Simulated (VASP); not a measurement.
# MoPd in VASP: a series of runs

MoPd is run at these levels: PBEsol; tasks: single point, molecular dynamics.

Everything below comes from runs of VASP 6.6.1. Logs are shortened: lines on timing, memory, paths and dates and some standing lists are left out, and cuts for length are marked.

## Step 1: The cell of the first run

The typed cell holds 8 atoms: a = 9.827 Å, b = 9.827 Å, c = 4.913 Å, α = 32.81°, β = 32.81°, γ = 32.81°.

## Step 2: Single point, PBEsol

INCAR reads:

```
PREC = Accurate ; ENCUT = 400
EDIFF = 1E-6 ; ISMEAR = -1
SIGMA = 0.05 ; LREAL = False
LASPH = True ; NELM = 120
ALGO = Normal ; ISIF = 2
LWAVE = False ; LCHARG = True
GGA = PS ; LELF = True
LVHAR = True ; NBANDS = 58
GGA_COMPAT = False
```

KPOINTS reads:

```
regular mesh
0
Gamma
  2 2 3
```

POSCAR reads:

```
MoPd
1.0
    2.7753400000      1.6023432961      9.2895400000
   -2.7753400000      1.6023432961      9.2895400000
    0.0000000000     -1.6023432961      4.6447700000
Mo Pd
4 4
Direct
    0.0024759906     -0.0013538105      0.0028527705
    0.0031786356      0.4991009370     -0.0015462942
    0.4958885007      0.0014979035      0.0080624235
    0.4966978710      0.5017412170      0.0007727303
    0.2572249355      0.2465682232      0.4904383426
    0.2476916759      0.7480094748      0.5051701877
    0.7510408817      0.2532604296      0.4901742812
    0.7456287740      0.7512724069      0.5050731476
```

Potentials or basis: VASP PAW PBE potentials, release 64 (Mo_sv, Pd).

On the command line:

```console
> cat potpaw_PBE.64/Mo_sv/POTCAR potpaw_PBE.64/Pd/POTCAR > POTCAR
> mpirun -np 1 vasp_std > vasp.out
```

OUTCAR:

```text
PREC = Accurate
   ENCUT = 400
   EDIFF = 1E-6
   ISMEAR = -1
   LREAL = False
   LASPH = True
   NELM = 120
   ISIF = 2
   GGA = PS

 ion  position               nearest neighbor table
   1  0.002  0.999  0.003-   3 2.75   4 2.75   2 2.77   2 2.78   6 2.79   7 2.80   4 2.80   3 2.80
                             5 2.81   6 2.85   8 2.85   7 2.86
   2  0.003  0.499  0.998-   3 2.75   4 2.75   1 2.77   1 2.78   6 2.78   4 2.80   3 2.80   5 2.81
                             8 2.82   7 2.83   8 2.85   5 2.85
   3  0.496  0.001  0.008-   2 2.75   1 2.75   4 2.76   5 2.77   4 2.79   1 2.80   2 2.80   8 2.81
                             7 2.83   5 2.83   8 2.84   6 2.84
   4  0.497  0.502  0.001-   1 2.75   2 2.75   3 2.76   3 2.79   2 2.80   1 2.80   5 2.81   6 2.81
                             6 2.82   8 2.82   7 2.82   7 2.83
   5  0.257  0.247  0.490-   8 2.73   7 2.76   6 2.76   3 2.77   6 2.79   7 2.79   4 2.81   2 2.81
                             1 2.81   8 2.82   3 2.83   2 2.85
   6  0.248  0.748  0.505-   5 2.76   8 2.77   7 2.77   7 2.78   8 2.78   2 2.78   1 2.79   5 2.79
                             4 2.81   4 2.82   3 2.84   1 2.85
   7  0.751  0.253  0.490-   8 2.75   5 2.76   6 2.77   6 2.78   5 2.79   1 2.80   8 2.80   4 2.82
                             2 2.83   4 2.83   3 2.83   1 2.86
   8  0.746  0.751  0.505-   5 2.73   7 2.75   6 2.77   6 2.78   7 2.80   3 2.81   5 2.82   4 2.82
                             2 2.82   3 2.84   2 2.85   1 2.85

  LATTYP: Found a base centered monoclinic cell.
 ALAT       =     9.6140597766
 B/A-ratio  =     0.5773502692
 C/A-ratio  =     0.5110628817
 COS(beta)  =    -0.3261177296

  Lattice vectors:

 A1 = (   2.7753400000,   4.8070298883,   0.0000000000)
 A2 = (  -2.7753400000,   4.8070298883,   0.0000000000)
 A3 = (   0.0000000000,  -1.6023432961,   4.6447700000)

Analysis of symmetry for initial positions (statically):
=====================================================================
 Subroutine PRICEL returns:
 Original cell was already a primitive cell.

 Routine SETGRP: Setting up the symmetry group for a
 base centered monoclinic supercell.

 Subroutine GETGRP returns: Found  1 space group operations
 (whereof  1 operations were pure point group operations)
 out of a pool of  4 trial point group operations.

The static configuration has the point symmetry C_1 .

Analysis of symmetry for dynamics (positions and initial velocities):
=====================================================================
 Subroutine PRICEL returns:
 Original cell was already a primitive cell.

 Routine SETGRP: Setting up the symmetry group for a
 base centered monoclinic supercell.

 Subroutine GETGRP returns: Found  1 space group operations
 (whereof  1 operations were pure point group operations)
 out of a pool of  4 trial point group operations.

The dynamic configuration has the point symmetry C_1 .

 Subroutine INISYM returns: Found  1 space group operations
 (whereof  1 operations are pure point group operations),
 and found     1 'primitive' translations

----------------------------------------------------------------------------------------

                                     Primitive cell

  volume of cell :     123.9331

  direct lattice vectors                    reciprocal lattice vectors
     2.775340000  1.602343296  9.289540000     0.180158107  0.104014331  0.035882652
    -2.775340000  1.602343296  9.289540000    -0.180158107  0.104014331  0.035882652
     0.000000000 -1.602343296  4.644770000     0.000000000 -0.416057326  0.071765304

  length of vectors
     9.826778188  9.826778188  4.913389094     0.211100662  0.211100662  0.422201323

  position of ions in fractional coordinates (direct lattice)
     0.002475991  0.998646190  0.002852770
     0.003178636  0.499100937  0.998453706
     0.495888501  0.001497904  0.008062424
     0.496697871  0.501741217  0.000772730
     0.257224935  0.246568223  0.490438343
     0.247691676  0.748009475  0.505170188
     0.751040882  0.253260430  0.490174281
     0.745628774  0.751272407  0.505073148

  ion indices of the primitive-cell ions
   primitive index   ion index
                 1           1
                 2           2
                 3           3
                 4           4
                 5           5
                 6           6
                 7           7
                 8           8

----------------------------------------------------------------------------------------

 KPOINTS: regular mesh

Automatic generation of k-mesh.
 Grid dimensions read from file:
 generate k-points for:    2    2    3

 Generating k-lattice:

  Cartesian coordinates                     Fractional coordinates (reciprocal lattice)
     0.090079053  0.052007166  0.017941326     0.500000000  0.000000000  0.000000000
    -0.090079053  0.052007166  0.017941326     0.000000000  0.500000000  0.000000000
[... 44 lines left out ...]
   NSW    =      0    number of steps for IOM
   IBRION =     -1    ionic relax: 0-MD 1-quasi-New 2-CG
   NFREE  =      0    steps in history (QN), initial steepest desc. (CG)
   ISIF   =      2    stress and relaxation
   ISYM   =      2    0-nonsym 1-usesym 2-fastsym
   POTIM  = 0.5000    time-step for ionic-motion
   TEBEG  =    0.0;   TEEND  =   0.0 temperature during run
   PSTRESS=    0.0 pullay stress
   NELECT =      96.0000    total number of electrons
   NUPDOWN=      -1.0000    fix difference up-down
   EMIN   =  10.00;   EMAX   =-10.00  energy-range for DOS
   EFERMI =   0.00;   METHOD = LEGACY
   ISMEAR =    -1;   SIGMA  =   0.05  broadening in eV -4-tet -1-fermi 0-gaus
   EFERMI_NEDOS =   21; number of points for ismear=-14 and -15
   IALGO  =     38    algorithm
   IMIX   =      4    mixing-type and parameters
     AMIX     =   0.40;   BMIX     =  1.00
     AMIX_MAG =   1.60;   BMIX_MAG =  1.00
  volume/ion in A,a.u.               =      15.49       104.54
  Fermi-wavevector in a.u.,A,eV,Ry     =   1.503498  2.841199 30.756051  2.260506
  Thomas-Fermi vector in A             =   2.614600
   LORBIT       =      0    0 simple, 1 ext, 2 COOP (PROOUT), +10 PAW based schemes
   GGA     = PS    functional components
   LHFCALC =     F    Hartree Fock is set to
   AEXX    =    0.0000 exact exchange contribution
   IVDW    =     0    specifies the selected vdW correction
   LEPSILON=     F    determine dielectric tensor
   LRPA    =     F    only Hartree local field effects (RPA)
 non-spin polarized calculation
  energy-cutoff  :      400.00
  volume of cell :      123.93
 maximum number of plane-waves:      2261
   NGX = 31   NGY = 31   NGZ = 15

 number of electron      96.0000003 magnetization

 Free energy of the ion-electron system (eV)
  ---------------------------------------------------
  ext. energy  EPLUGINS =         0.00000000
  ---------------------------------------------------
  free energy    TOTEN  =       -69.96497314 eV

  energy without entropy =      -69.85498942  energy(sigma->0) =      -69.90998128

 E-fermi :  10.9589     XC(G=0): -13.3467

 val. band max:       10.9500277266   @ k =   0.5000   0.0000   0.0000
 cond. band min:      10.9598565197   @ k =   0.5000   0.0000   0.0000
 fundamental gap:      0.0098287931
 Fermi energy:        10.9588682891

 k-point     1 :       0.0000    0.0000    0.0000
  band No.  band energies     occupation
      1     -49.9418      2.00000
      2     -49.7573      2.00000
      3     -49.7568      2.00000
      4     -49.7529      2.00000
      5     -24.5347      2.00000
      6     -24.4775      2.00000
[... 50 lines left out ...]
     57      14.2685      0.00000
     58      14.6035      0.00000

 k-point     2 :       0.5000    0.0000    0.0000
  band No.  band energies     occupation
      1     -49.8592      2.00000
      2     -49.8399      2.00000
      3     -49.7571      2.00000
      4     -49.7546      2.00000
      5     -24.3096      2.00000
      6     -24.2990      2.00000
[... 50 lines left out ...]
     57      12.8051      0.00000
     58      12.8613      0.00000
[... 303 lines left out ...]
     57      13.3062      0.00000
     58      13.5461      0.00000

 k-point     8 :       0.5000    0.5000    0.3333
  band No.  band energies     occupation
      1     -49.9291      2.00000
      2     -49.7687      2.00000
      3     -49.7574      2.00000
      4     -49.7537      2.00000
      5     -24.4628      2.00000
      6     -24.4308      2.00000
[... 50 lines left out ...]
     57      13.3679      0.00000
     58      13.5483      0.00000

------------------------ aborting loop because EDIFF is reached ----------------------------------------

  FORCE on cell =-STRESS in cart. coord.  units (eV):
  Direction    XX          YY          ZZ          XY          YZ          ZX
  --------------------------------------------------------------------------------------
  -------------------------------------------------------------------------------------
  Total       -6.5492841     -8.0060550     -6.9670496     -0.0734894     -0.5544761     -0.0095808
  in kB      -84.6675881   -103.5003753    -90.0683601     -0.9500541     -7.1681355     -0.1238579
  external PRESSURE =     -92.7454412 kB  Pullay stress =       0.0000000 kB

 VOLUME and BASIS-vectors are now :
 -----------------------------------------------------------------------------
  energy-cutoff  :      400.00
  volume of cell :      123.93
      direct lattice vectors                 reciprocal lattice vectors
     2.775340000  1.602343296  9.289540000     0.180158107  0.104014331  0.035882652
    -2.775340000  1.602343296  9.289540000    -0.180158107  0.104014331  0.035882652
     0.000000000 -1.602343296  4.644770000     0.000000000 -0.416057326  0.071765304

 POSITION                                       TOTAL-FORCE (eV/Angst)
 -----------------------------------------------------------------------------------
     -2.76471      1.59957      9.31321        -0.076625      0.034559     -0.268898
     -1.37635     -0.79504      9.30353        -0.071447     -0.056308     -0.071644
      1.37210      0.78407      4.65794         0.056611      0.117729     -0.139236
     -0.01400      1.59860      9.27863         0.093126     -0.006071      0.039897
      0.02958      0.02140      6.95798        -0.253570     -0.182671      0.120231
     -1.38855      0.78600     11.59601        -0.087295      0.046717      0.167137
      1.38151      0.82381     11.60624         0.127510     -0.084447      0.064201
     -0.01566      1.58925     16.25147         0.211690      0.130492      0.088311
 -----------------------------------------------------------------------------------
    total drift:                                0.000018      0.000083      0.000699

  FREE ENERGIE OF THE ION-ELECTRON SYSTEM (eV)
  ---------------------------------------------------
  free  energy   TOTEN  =       -69.9649731417 eV

  energy  without entropy=      -69.8549894168  energy(sigma->0) =      -69.90998128
```

Run time: 79 s. Hardware: 1 thread of Intel Xeon 6975P-C (Granite Rapids), shared host; peak memory 0.33 GiB.

Results:

```
Free energy            : -69.9650 eV
Pressure               : -9.3 GPa
Largest force          : 0.335 eV/Å
Band gap on the k mesh : zero (bands 48 and 49 overlap by 0.44 eV)
```

Forces on the atoms (eV/Å):
```
Mo  -0.077  0.035 -0.269
Mo  -0.071 -0.056 -0.072
Mo   0.057  0.118 -0.139
Mo   0.093 -0.006  0.040
Pd  -0.254 -0.183  0.120
Pd  -0.087  0.047  0.167
Pd   0.128 -0.084  0.064
Pd   0.212  0.130  0.088
```

Stress tensor (GPa, compression positive):
```
 -8.47  -0.10  -0.01
 -0.10 -10.35  -0.72
 -0.01  -0.72  -9.01
```

Levels at points of the mesh, in eV from the Fermi level:
```
           k point  band 45  band 46  band 47  band 48  band 49  band 50  band 51  band 52
(0.00, 0.00, 0.00)    -0.54    -0.01     0.01     0.40     0.54     0.82     0.99     0.99
(0.50, 0.00, 0.00)    -0.91    -0.85    -0.25    -0.15    -0.01     0.00     0.67     0.73
(0.00, 0.50, 0.00)    -0.91    -0.84    -0.23    -0.19    -0.01     0.01     0.66     0.73
(0.50, 0.50, 0.00)    -1.06    -1.06    -0.32    -0.31     0.02     0.04     0.11     0.12
```

Caveat: the k points lie up to 0.66 Å⁻¹ apart; the PAW data sets were made with another functional, which shifts forces and pressure a little.

## Step 3: Single point, PBEsol

INCAR reads:

```
ALGO = Normal ; EDIFF = 1E-6
ENCUT = 400 ; GGA = PS
GGA_COMPAT = False ; ISIF = 2
ISMEAR = -1 ; LASPH = True
LCHARG = False ; LREAL = False
LWAVE = False ; NBANDS = 58
NELM = 120 ; PREC = Accurate
SIGMA = 0.05
```

KPOINTS reads:

```
k-points
0
Gamma
  2 2 3
```

POSCAR reads:

```
MoPd
1.0
    2.7753400000      1.6023432961      9.2895400000
   -2.7753400000      1.6023432961      9.2895400000
    0.0000000000     -1.6023432961      4.6447700000
Mo Pd
4 4
Direct
    0.0047533583     -0.0026284400      0.0053682931
    0.0061483895      0.4982434120     -0.0029133446
    0.4919507760      0.0029638411      0.0155398153
    0.4935686226      0.5033270666      0.0016008583
    0.2638996415      0.2434199885      0.4816447325
    0.2453406485      0.7462594548      0.5102687919
    0.7522306718      0.2562528816      0.4807096350
    0.7417557686      0.7523494256      0.5097087768
```

Potentials or basis: VASP PAW PBE potentials, release 64 (Mo_sv, Pd).

On the command line:

```console
> cat potpaw_PBE.64/Mo_sv/POTCAR potpaw_PBE.64/Pd/POTCAR > POTCAR
> mpirun -np 1 vasp_std > vasp.out
```

It took 80 s on 1 thread of Intel Xeon 6975P-C (Granite Rapids), shared host; peak memory 0.33 GiB.

The run converged. Its results:

* Free energy: -69.9114 eV
* Pressure: -8.9 GPa
* Largest force: 0.646 eV/Å
* Band gap on the k mesh: zero (bands 48 and 49 overlap by 0.41 eV)

Forces in eV/Å, atoms in the order of the input:
```
Mo  -0.165  0.067 -0.510
Mo  -0.122 -0.116 -0.136
Mo   0.118  0.230 -0.281
Mo   0.174 -0.008  0.079
Pd  -0.487 -0.345  0.246
Pd  -0.154  0.097  0.328
Pd   0.233 -0.172  0.114
Pd   0.403  0.246  0.159
```

Stress tensor (GPa, compression positive):
```
 -8.05  -0.36  -0.05
 -0.36 -10.06  -0.68
 -0.05  -0.68  -8.59
```

Levels at points of the mesh, in eV from the Fermi level:
| k point | band 46 | band 47 | band 48 | band 49 | band 50 | band 51 | band 52 | band 53 |
| --- | --- | --- | --- | --- | --- | --- | --- | --- |
| (0.00, 0.00, 0.00) | -0.02 | 0.00 | 0.38 | 0.54 | 0.82 | 0.99 | 1.00 | 2.17 |
| (0.50, 0.00, 0.00) | -0.84 | -0.28 | -0.11 | -0.01 | 0.02 | 0.64 | 0.75 | 1.00 |
| (0.00, 0.50, 0.00) | -0.81 | -0.26 | -0.19 | -0.01 | 0.03 | 0.62 | 0.75 | 1.05 |
| (0.50, 0.50, 0.00) | -1.06 | -0.33 | -0.30 | -0.02 | 0.01 | 0.15 | 0.16 | 1.18 |

Caveat: the k points lie up to 0.66 Å⁻¹ apart; the PAW data sets were made with another functional, which shifts forces and pressure a little.

## Step 4: Single point, PBEsol

INCAR reads:

```
SYSTEM = MoPd
ALGO = Normal
EDIFF = 1E-6
ENCUT = 400
GGA = PS
GGA_COMPAT = .FALSE.
ISIF = 2
ISMEAR = -1
LASPH = .TRUE.
LCHARG = .FALSE.
LREAL = .FALSE.
LWAVE = .FALSE.
NBANDS = 58
NELM = 120
PREC = Accurate
SIGMA = 0.05
```

KPOINTS reads:

```
k-points
0
G
  2 2 3
  0 0 0
```

POSCAR reads:

```
MoPd
1.0
    2.7753400000      1.6023432961      9.2895400000
   -2.7753400000      1.6023432961      9.2895400000
    0.0000000000     -1.6023432961      4.6447700000
Mo Pd
4 4
Direct
    0.0066261453     -0.0037217761      0.0072392705
    0.0087364109      0.4974343722     -0.0039084253
    0.4883605152      0.0043535107      0.0218704796
    0.4907677614      0.5046269642      0.0025225965
    0.2695265839      0.2408259562      0.4743146947
    0.2429389214      0.7449584938      0.5152040780
    0.7536760230      0.2587377452      0.4719677838
    0.7388254719      0.7530496751      0.5135173857
```

On the command line:

```console
> cat potpaw_PBE.64/Mo_sv/POTCAR potpaw_PBE.64/Pd/POTCAR > POTCAR
> mpirun -np 1 vasp_std > vasp.out
```

Wall time 84 s (1 thread of Intel Xeon 6975P-C (Granite Rapids), shared host); peak memory 0.33 GiB.

Results (log left out):

| Property | Result |
| --- | --- |
| Free energy | -69.8423 eV |
| Pressure | -8.5 GPa |
| Largest force | 0.903 eV/Å |
| Band gap on the k mesh | zero (bands 48 and 49 overlap by 0.41 eV) |

Forces in eV/Å, atoms in the order of the input:
```
Mo  -0.247  0.087 -0.693
Mo  -0.161 -0.166 -0.196
Mo   0.177  0.325 -0.414
Mo   0.247  0.001  0.125
Pd  -0.678 -0.476  0.361
Pd  -0.190  0.160  0.464
Pd   0.301 -0.263  0.148
Pd   0.550  0.332  0.206
```

Stress tensor (GPa, compression positive):
```
-7.57 -0.72 -0.12
-0.72 -9.70 -0.64
-0.12 -0.64 -8.11
```

Levels at points of the mesh, in eV from the Fermi level:
```csv
k point,band 47,band 48,band 49,band 50,band 51,band 52
"(0.00, 0.00, 0.00)",0.00,0.36,0.54,0.83,0.99,1.02
"(0.50, 0.00, 0.00)",-0.30,-0.08,-0.01,0.04,0.61,0.78
"(0.00, 0.50, 0.00)",-0.30,-0.20,-0.01,0.04,0.58,0.76
"(0.50, 0.50, 0.00)",-0.34,-0.29,-0.06,-0.01,0.19,0.20
```

Caveat: the k points lie up to 0.66 Å⁻¹ apart; the PAW data sets were made with another functional, which shifts forces and pressure a little.

## Step 5: Molecular dynamics, PBEsol

INCAR reads:

```
PREC = Normal ; ENCUT = 350
EDIFF = 1E-5 ; ISMEAR = -1
SIGMA = 0.05 ; LREAL = False
LASPH = True ; NELM = 120
ALGO = Normal ; ISIF = 2
LWAVE = False ; LCHARG = False
GGA = PS ; NBANDS = 58
IBRION = 0 ; NSW = 15
POTIM = 2.0 ; TEBEG = 300.0
TEEND = 300.0 ; ISYM = 0
NELMIN = 4 ; RANDOM_SEED = 858 0 0
MDALGO = 1 ; ANDERSEN_PROB = 0.0
GGA_COMPAT = False ; MAXMIX = 40
```

KPOINTS reads:

```
regular mesh
0
Gamma
  2 2 3
```

POSCAR reads:

```
MoPd
1.0
    2.7753400000      1.6023432961      9.2895400000
   -2.7753400000      1.6023432961      9.2895400000
    0.0000000000     -1.6023432961      4.6447700000
Mo Pd
4 4
Direct
    0.0000000000      0.0000000000      0.0000000000
    0.0000000000      0.5000000000      0.0000000000
    0.5000000000      0.0000000000      0.0000000000
    0.5000000000      0.5000000000      0.0000000000
    0.2500000000      0.2500000000      0.5000000000
    0.2500000000      0.7500000000      0.5000000000
    0.7500000000      0.2500000000      0.5000000000
    0.7500000000      0.7500000000      0.5000000000
```

On the command line:

```console
> cat potpaw_PBE.64/Mo_sv/POTCAR potpaw_PBE.64/Pd/POTCAR > POTCAR
> mpirun -np 1 vasp_std > vasp.out
```

Wall time 2.7 min (1 thread of Intel Xeon 6975P-C (Granite Rapids), shared host); peak memory 0.3 GiB.

Step by step:
```tsv
step	potential energy change (eV)	largest force (eV/Å)	pressure (GPa)	volume (Å³)	temperature (K)
1	0.0000	0.0003	-10.02	123.93	300
2	0.0005	0.0756	-9.92	123.93	299
3	0.0022	0.1504	-9.92	123.93	298
4	0.0048	0.2244	-9.87	123.93	295
5	0.0085	0.2960	-9.84	123.93	291
6	0.0131	0.3662	-9.78	123.93	286
7	0.0186	0.4328	-9.73	123.93	279
8	0.0250	0.4972	-9.65	123.93	272
9	0.0322	0.5574	-9.59	123.93	264
10	0.0402	0.6156	-9.50	123.93	256
11	0.0488	0.6698	-9.40	123.93	246
12	0.0581	0.7196	-9.30	123.93	236
13	0.0678	0.7660	-9.21	123.93	225
14	0.0780	0.8090	-9.10	123.93	214
15	0.0883	0.8476	-8.99	123.93	202
```

Caveat: the k points lie up to 0.66 Å⁻¹ apart; the PAW data sets were made with another functional, which shifts forces and pressure a little.

## Step 6: Overview

```tsv
task	cell	cutoff (eV)	gap on the mesh (eV)	pressure (GPa)	largest force (eV/Å)
single point	as given, atomic positions A	400	none	-9.3	0.33
single point	as given, atomic positions B	400	none	-8.9	0.65
single point	as given, atomic positions C	400	none	-8.5	0.90
molecular dynamics	as given, atomic positions D	350	-	-	-
```

Alike in all rows: level PBEsol; potentials or basis VASP PAW PBE potentials, release 64 (Mo_sv, Pd); no spin polarisation; k mesh 2 × 2 × 3; smearing fermi-dirac 0.05 eV.

Caveats: all runs use coarse meshes; the PAW data sets were made with another functional, which shifts forces and pressure a little.

Absolute energies hang on the potentials; compare differences alone.
